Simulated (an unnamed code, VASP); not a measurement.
# Ta2PdSe6: VASP beside the unnamed code, part 2 of 3

Wanted: the spread between two codes on one cell, functional and k mesh.  The cell comes out of the VASP series on this material, whose earlier steps may have relaxed, scaled or displaced it; both programs get it as it stands.

VASP 6.6.1 and the unnamed code.

So far. Step 2 (VASP: band structure, LDA): The run ends at a pressure of -3.35 GPa, with forces up to 0.031 eV/Å.

## Step 3: unnamed code: band structure, LDA

Level of this step: the unnamed code beside VASP: Kohn-Sham DFT, plane waves, LDA (unnamed code).

The unnamed code runs on its default PAW (the set named soft_2) files.

The same cell, functional (in two slightly different forms), mesh and smearing now go to the unnamed code, which takes its cutoff from its data sets.

Contents of input.yaml:

```yaml
crystal:
  lattice:
    - [6.568968, -1.699834, 0.0]
    - [6.568968, 1.699834, 0.0]
    - [-5.094316, 0.0, 9.467849]
  atoms:
    - { symbol: Ta, position: [0.6773901196, 0.6773901196, 0.2895620283] }
    - { symbol: Ta, position: [0.3226098804, 0.3226098804, 0.7104379717] }
    - { symbol: Pd, position: [0.0, 0.0, 0.0] }
    - { symbol: Se, position: [0.2112206589, 0.2112206589, 0.1307840231] }
    - { symbol: Se, position: [0.7887793411, 0.7887793411, 0.8692159769] }
    - { symbol: Se, position: [0.6676103896, 0.6676103896, 0.5381138066] }
    - { symbol: Se, position: [0.0111043825, 0.0111043825, 0.2343583461] }
    - { symbol: Se, position: [0.9888956175, 0.9888956175, 0.7656416539] }
    - { symbol: Se, position: [0.3323896104, 0.3323896104, 0.4618861934] }
hamiltonian:
  xc: lda
  pseudopotentials: { kind: paw }
kpoints:
  mp_grid: { grid: [12, 12, 4] }
  band_path:
    path:
      - [0.0, 0.0, 0.5]
      - [0.0, 0.0, 0.3913]
      - [0.0, 0.0, 0.26087]
      - [0.0, 0.0, 0.13043]
      - [0.0, 0.0, 0.0]
      - [0.0, -0.08696, 0.0]
      - [0.0, -0.21739, 0.0]
      - [0.0, -0.34783, 0.0]
      - [0.0, -0.47826, 0.0]
      - [0.0, -0.43478, 0.43478]
      - [0.0, -0.30435, 0.30435]
      - [0.0, -0.17391, 0.17391]
      - [0.0, -0.04348, 0.04348]
      - [0.04348, 0.04348, -0.04348]
      - [0.17391, 0.17391, -0.17391]
      - [0.30435, 0.30435, -0.30435]
      - [0.43478, 0.43478, -0.43478]
      - [0.47826, 0.47826, 0.0]
      - [0.34783, 0.34783, 0.0]
      - [0.21739, 0.21739, 0.0]
      - [0.08696, 0.08696, 0.0]
      - [0.0, 0.0, 0.0]
      - [0.13043, 0.0, -0.13043]
      - [0.26087, 0.0, -0.26087]
      - [0.3913, 0.0, -0.3913]
      - [0.5, 0.0, -0.5]
      - [0.3913, 0.0, 0.0]
      - [0.26087, 0.0, 0.0]
      - [0.13043, 0.0, 0.0]
      - [0.0, 0.0, 0.0]
    npoints: 1
scf:
  occupations: { method: gaussian, width: 0.02 }
  n_extra_bands: 10
output:
  forces: true
  stress: true
  eigenvalues: true
```

Run with:

```console
dft run input.yaml --threads 4 --pin off --max-ram 9216MiB --backend cpu --events-out ev --progress --plain --runs-dir out
```

Numbers of over 12 decimals in the logs are rounded to 6 here.

Log:

```text
basis.fft_grid_basis auto: the FFT boxes are laid along the combinations [[1, -1, 0], [0, 1, 0], [1, 0, 1]] of the cell's own vectors, 3.400, 6.785 and 9.732 Å long. The dense box has 24×48×72 points. Along the cell's own vectors, as sized, it would have 48×48×72, 2.00 times as many. Of the 4 symmetry operations that the crystal satisfies within crystal.symmetry.tolerance (time reversal apart; of a slab, those that k [...]
scf.n_extra_bands = 10 over 70 filled bands (N_el = 140.0): the run solves 80 bands
Engine: dft, aarch64-unknown-linux-gnu
Pseudopotentials: kind: paw
Pseudopotential: Ta, paw, valence charge 13, recommended cutoff 420 eV (normal), Ta.paw
Pseudopotential: Pd, paw, valence charge 18, recommended cutoff 420 eV (normal), Pd.paw
Pseudopotential: Se, paw, valence charge 16, recommended cutoff 420 eV (normal), Se.paw
Functional definition: SPW92
  exchange = slater_x
  correlation = pw_c
Crystal: 9 atoms, lattice volume = 211.439 Å³
Basis set: ecut = 420 eV, 4155 PW (Γ), FFT grids on a1−a2, a2, a1+a3
Bands: 80, of which v1, the nominal top of the filled ones, is band 70 counted from 1 (69 counted from 0)
Symmetry: 4 space group operations
Space group: C2/m (ITA 12), of the structure as read, at distance tolerance 6.0e-5 Å
k-points: 164 of 576
Non-local potential: Ta, projectors of the file, l = 0: 3, l = 1: 2, l = 2: 2, l = 3: 1
Non-local potential: Pd, projectors of the file, l = 0: 2, l = 1: 2, l = 2: 2, l = 3: 1
Non-local potential: Se, projectors of the file, l = 0: 2, l = 1: 2, l = 2: 3, l = 3: 1
PAW form: soft (Blöchl's): semilocal exchange-correlation on the pseudo side does not see the compensation charge
PAW frozen core: Ta, regenerated for the run's functional, and the local potential with it (the file was generated under x = pbe(κ = 0.804, μ = 0.219515), c = pbe(β = 0.066725))
PAW frozen core: Pd, regenerated for the run's functional, and the local potential with it (the file was generated under x = pbe(κ = 0.804, μ = 0.219515), c = pbe(β = 0.066725))
PAW frozen core: Se, regenerated for the run's functional, and the local potential with it (the file was generated under x = pbe(κ = 0.804, μ = 0.219515), c = pbe(β = 0.066725))
PAW one-centre angular grid: Ta, 590 points (default); XC on 64 Gauss nodes
PAW one-centre angular grid: Pd, 590 points (default); XC on 64 Gauss nodes
PAW one-centre angular grid: Se, 590 points (default); XC on 64 Gauss nodes
Initial density: superposition of atomic densities (neutral atoms: chi_scale 0, normalization atom), corrected by the library's trained network
Initial wavefunctions: pseudopotential atomic-orbital guess
Functional: x = slater, c = lda
SCF iter   1: F=—  HF=-58515.475020 eV  |F-HF|=—  |Δ(HF+E_count)|=         —  Δρ=7.30e-3  dr2=1.33e-1  ethr=1.77e-3  ⟨swp⟩=6.1  Hψ=44717  notcnv=0  defer=14
preconditioner: auto → LDOS  [metal: Δε(μ)=0.007 eV  Ē_g=7.637 eV  σ=0.020 eV  W_gap=0.18  n_scr=62 (ndim 8)  ℏωp=19.1 eV  f_vac=0.129  D(μ)=2.28/eV (n_scr^D=10)  β→1.0]
SCF iter   2: F=—  HF=-58515.487934 eV  |F-HF|=—  |Δ(HF+E_count)|=   1.29e-2  Δρ=6.59e-3  dr2=1.62e-1  ethr=9.49e-5  ⟨swp⟩=3.0  Hψ=28967  notcnv=0  defer=605
SCF iter   3: F=—  HF=-58515.462676 eV  |F-HF|=—  |Δ(HF+E_count)|=   2.53e-2  Δρ=3.80e-3  dr2=4.24e-2  ethr=9.49e-5  ⟨swp⟩=3.0  Hψ=25946  notcnv=0  defer=605
SCF iter   4: F=—  HF=-58515.455864 eV  |F-HF|=—  |Δ(HF+E_count)|=   6.81e-3  Δρ=7.78e-4  dr2=4.94e-3  ethr=3.03e-5  ⟨swp⟩=2.0  Hψ=24562  notcnv=0  defer=602
SCF iter   5: F=—  HF=-58515.455050 eV  |F-HF|=—  |Δ(HF+E_count)|=   8.14e-4  Δρ=1.35e-4  dr2=5.48e-5  ethr=3.53e-6  ⟨swp⟩=2.0  Hψ=16761  notcnv=0  defer=599
SCF iter   6: F=—  HF=-58515.455110 eV  |F-HF|=—  |Δ(HF+E_count)|=   5.99e-5  Δρ=4.89e-5  dr2=5.86e-6  ethr=3.92e-8  ⟨swp⟩=2.0  Hψ=23432  notcnv=0  defer=596
SCF iter   7: F=—  HF=-58515.455109 eV  |F-HF|=—  |Δ(HF+E_count)|=   4.82e-7  Δρ=1.63e-5  dr2=8.71e-7  ethr=4.19e-9  ⟨swp⟩=2.0  Hψ=17055  notcnv=0  defer=596
SCF iter   8: F=—  HF=-58515.455109 eV  |F-HF|=—  |Δ(HF+E_count)|=   4.98e-8  Δρ=6.21e-6  dr2=1.29e-7  ethr=6.22e-10  ⟨swp⟩=2.0  Hψ=16111  notcnv=0  defer=596
SCF iter   9: F=-58515.455109 eV  HF=-58515.455109 eV  |F-HF|=1.77e-8  |Δ(HF+E_count)|=   7.01e-9  Δρ=2.12e-6  dr2=2.29e-8  ethr=7.14e-11  ⟨swp⟩=9.1  Hψ=47072  notcnv=0
SCF 1 converged in 9 iterations: F = -58515.455109 eV  dr2 = 2.29e-8
  greatest PAW one-centre occupation: 1.000 electrons in one spin orbital (limit 2), on the Ta atom at site 1 (counted from 0), in its partial waves of l = 0
NSCF: frozen V_eff on 30 k-points
SCF converged after 9 iterations
Free energy (F): -58515.455109 eV
Harris-Foulkes:  -58515.455109 eV  (|F-HF|=1.77e-8)
Internal energy: -58515.454587 eV  (E = F + TS)
E sigma→0 (E₀):  -58515.454848 eV
Entropy (-TS):   -0.000522 eV (-0.058 meV/atom)
Fermi energy:    9.605186 eV
--- Per-component energies (eV) ---
  E_band       = -2956.809420
  E_kinetic    = 1960.049604
  E_local      = -20949.338317  (includes V_loc(G=0)·N_el)
  E_nonlocal   = -3270.551071
  E_hartree    = 9901.355497
  E_xc         = -1223.361307
  E_vxc        = -1211.053617  (∫ρ·V_xc dr)
  E_paw        = -30882.908617  (= ΣΔE_a)
  E_vpaw       = 711.375344  (= ΣTr[D̂ρ^β])
  E_aug_tail   = -0.003075  (compensation charges beyond the density's cutoff)
  E_ewald      = -14065.200015
  E_core_change = 14.502713  (= ΣΔE_core)
  E_smearing   = -0.000522  (= −TS)
  E_closure    = 0.000000  (closes the sum)
  Σ components = -58515.455109   (vs F -58515.455109, Δ=0.00e0)
--- Forces (eV/Å), atoms counted from 1 ---
  atom   1  Ta    -0.00647117     0.00000000     0.03558325
  atom   2  Ta     0.00647117    -0.00000000    -0.03558325
  atom   3  Pd     0.00000000     0.00000000    -0.00000000
  atom   4  Se    -0.03314970    -0.00000000     0.01576335
  atom   5  Se     0.03314970     0.00000000    -0.01576335
  atom   6  Se     0.04187158     0.00000000     0.04437883
  atom   7  Se     0.06701507    -0.00000000    -0.00277276
  atom   8  Se    -0.06701507     0.00000000     0.00277276
  atom   9  Se    -0.04187158    -0.00000000    -0.04437883
  max |Σ_I F_I| component: 0.00e0 eV/Å
--- Stress (GPa, compression-positive) ---
       -1.999094      -0.000000      -0.498703
       -0.000000      -4.287976       0.000000
       -0.498703       0.000000      -4.690551
  P = ⅓ Tr σ = -3.6592 GPa (-36.592 kbar)
--- Band table (eV; the first three rows and the last of 164) ---
  k-point 0: bands = [... 66 lower, 8.5325, 8.9451, 9.5936, 9.6033, 10.0285, 10.9517, 11.2954, 11.4540, ... 6 higher]
  k-point 1: bands = [... 66 lower, 8.5794, 8.8301, 9.3401, 9.7447, 10.1997, 10.5945, 10.8501, 11.7719, ... 6 higher]
  k-point 2: bands = [... 66 lower, 8.7815, 8.9110, 8.9203, 10.0049, 10.0194, 10.3104, 10.6944, 11.7059, ... 6 higher]
  k-point 163: bands = [... 66 lower, 8.2948, 8.4851, 9.5409, 9.6860, 9.9689, 10.2762, 11.4020, 11.4554, ... 6 higher]
```

Run time: 59 s. Hardware: 4 threads of Arm Neoverse V2, shared host; peak memory 1.9 GiB; 3.5 min of CPU time.

## Step 4: Side by side

Known differences besides the PAW data sets themselves: the two LDA forms differ slightly; the data sets hold 140 valence electrons in the unnamed code (default PAW (the set named soft_2) files) and 68 in VASP; the cutoff is 420 eV in the unnamed code and 400 eV in VASP; the unnamed code makes its cores anew for this functional, VASP keeps those of its LDA data sets. Total energies have different zeros and are not compared.

Both answers:

| quantity | unnamed code | VASP | difference |
| --- | --- | --- | --- |
| pressure (GPa) | -3.66 | -3.35 | -0.31 |

At this near-relaxed geometry the largest component of a force difference is 66 meV/Å. Levels from 3 eV below to 2 eV above the Fermi level differ by 6 meV r.m.s. and 14 meV at most; each VASP level is matched to the nearest of the unnamed code, which flatters the figure a little.

## Step 5: What moves the difference

The difference is large enough to ask for its cause, so further runs change the set-up of one program at a time, as the table lists.

| run | r.m.s. force difference (meV/Å) |
| --- | --- |
| as above | 28 |
| cores kept as stored, as VASP does, whose cores stay as stored | 24 |
| unnamed code's larger PAW set (cutoff 720 eV) | 26 |

Wall times of the further runs, in the table's order: the unnamed code 53 s and the unnamed code 3.7 min, on 4 threads of Arm Neoverse V2, shared host.

## Step 6: unnamed code: band structure, LDA, spin-orbit coupling

The same path points are solved in both programs, so levels can be compared one by one.

The cell comes out of the VASP series on this material, whose earlier steps may have relaxed, scaled or displaced it; both programs get it as it stands.

input.yaml, the sections that differ from step 3:

```yaml
hamiltonian:
  xc: lda
  pseudopotentials: { kind: paw_fr }
magnetization:
  noncollinear: true
  spin_orbit: true
kpoints:
  mp_grid: { grid: [8, 8, 4] }
  band_path:
    path:
      - [0.0, 0.0, 0.5]
      - [0.0, 0.0, 0.4]
      - [0.0, 0.0, 0.26667]
      - [0.0, 0.0, 0.13333]
      - [0.0, 0.0, 0.0]
      - [0.0, -0.1, 0.0]
      - [0.0, -0.2, 0.0]
      - [0.0, -0.33333, 0.0]
      - [0.0, -0.46667, 0.0]
      - [0.0, -0.43333, 0.43333]
      - [0.0, -0.3, 0.3]
      - [0.0, -0.16667, 0.16667]
      - [0.0, -0.06667, 0.06667]
      - [0.03333, 0.03333, -0.03333]
      - [0.16667, 0.16667, -0.16667]
      - [0.3, 0.3, -0.3]
      - [0.43333, 0.43333, -0.43333]
      - [0.46667, 0.46667, 0.0]
      - [0.36667, 0.36667, 0.0]
      - [0.23333, 0.23333, 0.0]
      - [0.1, 0.1, 0.0]
      - [0.0, 0.0, 0.0]
      - [0.13333, 0.0, -0.13333]
      - [0.26667, 0.0, -0.26667]
      - [0.36667, 0.0, -0.36667]
      - [0.5, 0.0, -0.5]
      - [0.4, 0.0, 0.0]
      - [0.26667, 0.0, 0.0]
      - [0.13333, 0.0, 0.0]
      - [0.0, 0.0, 0.0]
    npoints: 1
scf:
  occupations: { method: gaussian, width: 0.02 }
  n_extra_bands: 20
# crystal, output: as in step 3
```

Log:

```text
[...]
non-collinear run that drives no moment, with spin-orbit: no starting moment large enough to seed its density (crystal.atoms[].spin), no starting occupations that ask for one, no magnetisation constraint and no magnetic field, so the semilocal B_xc is pinned to zero
Crystal: 9 atoms, lattice volume = 211.439 Å³
[...]
k-point 1: bands = [... 136 lower, 9.3473, 9.3473, 9.7692, 9.7692, 10.1939, 10.1939, 10.6069, 10.6069, ... 16 higher]
  k-point 2: bands = [... 136 lower, 8.9745, 8.9745, 10.0187, 10.0187, 10.0302, 10.0302, 10.3064, 10.3064, ... 16 higher]
  k-point 77: bands = [... 136 lower, 9.5202, 9.5202, 9.7410, 9.7410, 9.9565, 9.9565, 10.3091, 10.3091, ... 16 higher]
[key lines of the parts left out:]
SCF converged after 12 iterations
Magnetization: |M| = 0.0000 μB,  M = (+0.0000, +0.0000, +0.0000) μB
Free energy (F): -58561.701092 eV
Fermi energy:    9.633502 eV
P = ⅓ Tr σ = -3.8058 GPa (-38.058 kbar)
```

Elapsed: 6.6 min, on 4 threads; peak memory 4.4 GiB.

(Continued in part 3 of 3.)

[Lines on the potential files, build, host, timing and source positions are cut from VASP's logs without a mark.]

[Logs are printed without paths, hosts, clocks, repeated set-up lines and the standing remarks that a program may print on its own settings, such as how far it seeks lower states.]

[Hosts, paths, dates, database ids (printed as entryN), source tags and the programs' standing remarks are cut or masked in the printed files.]
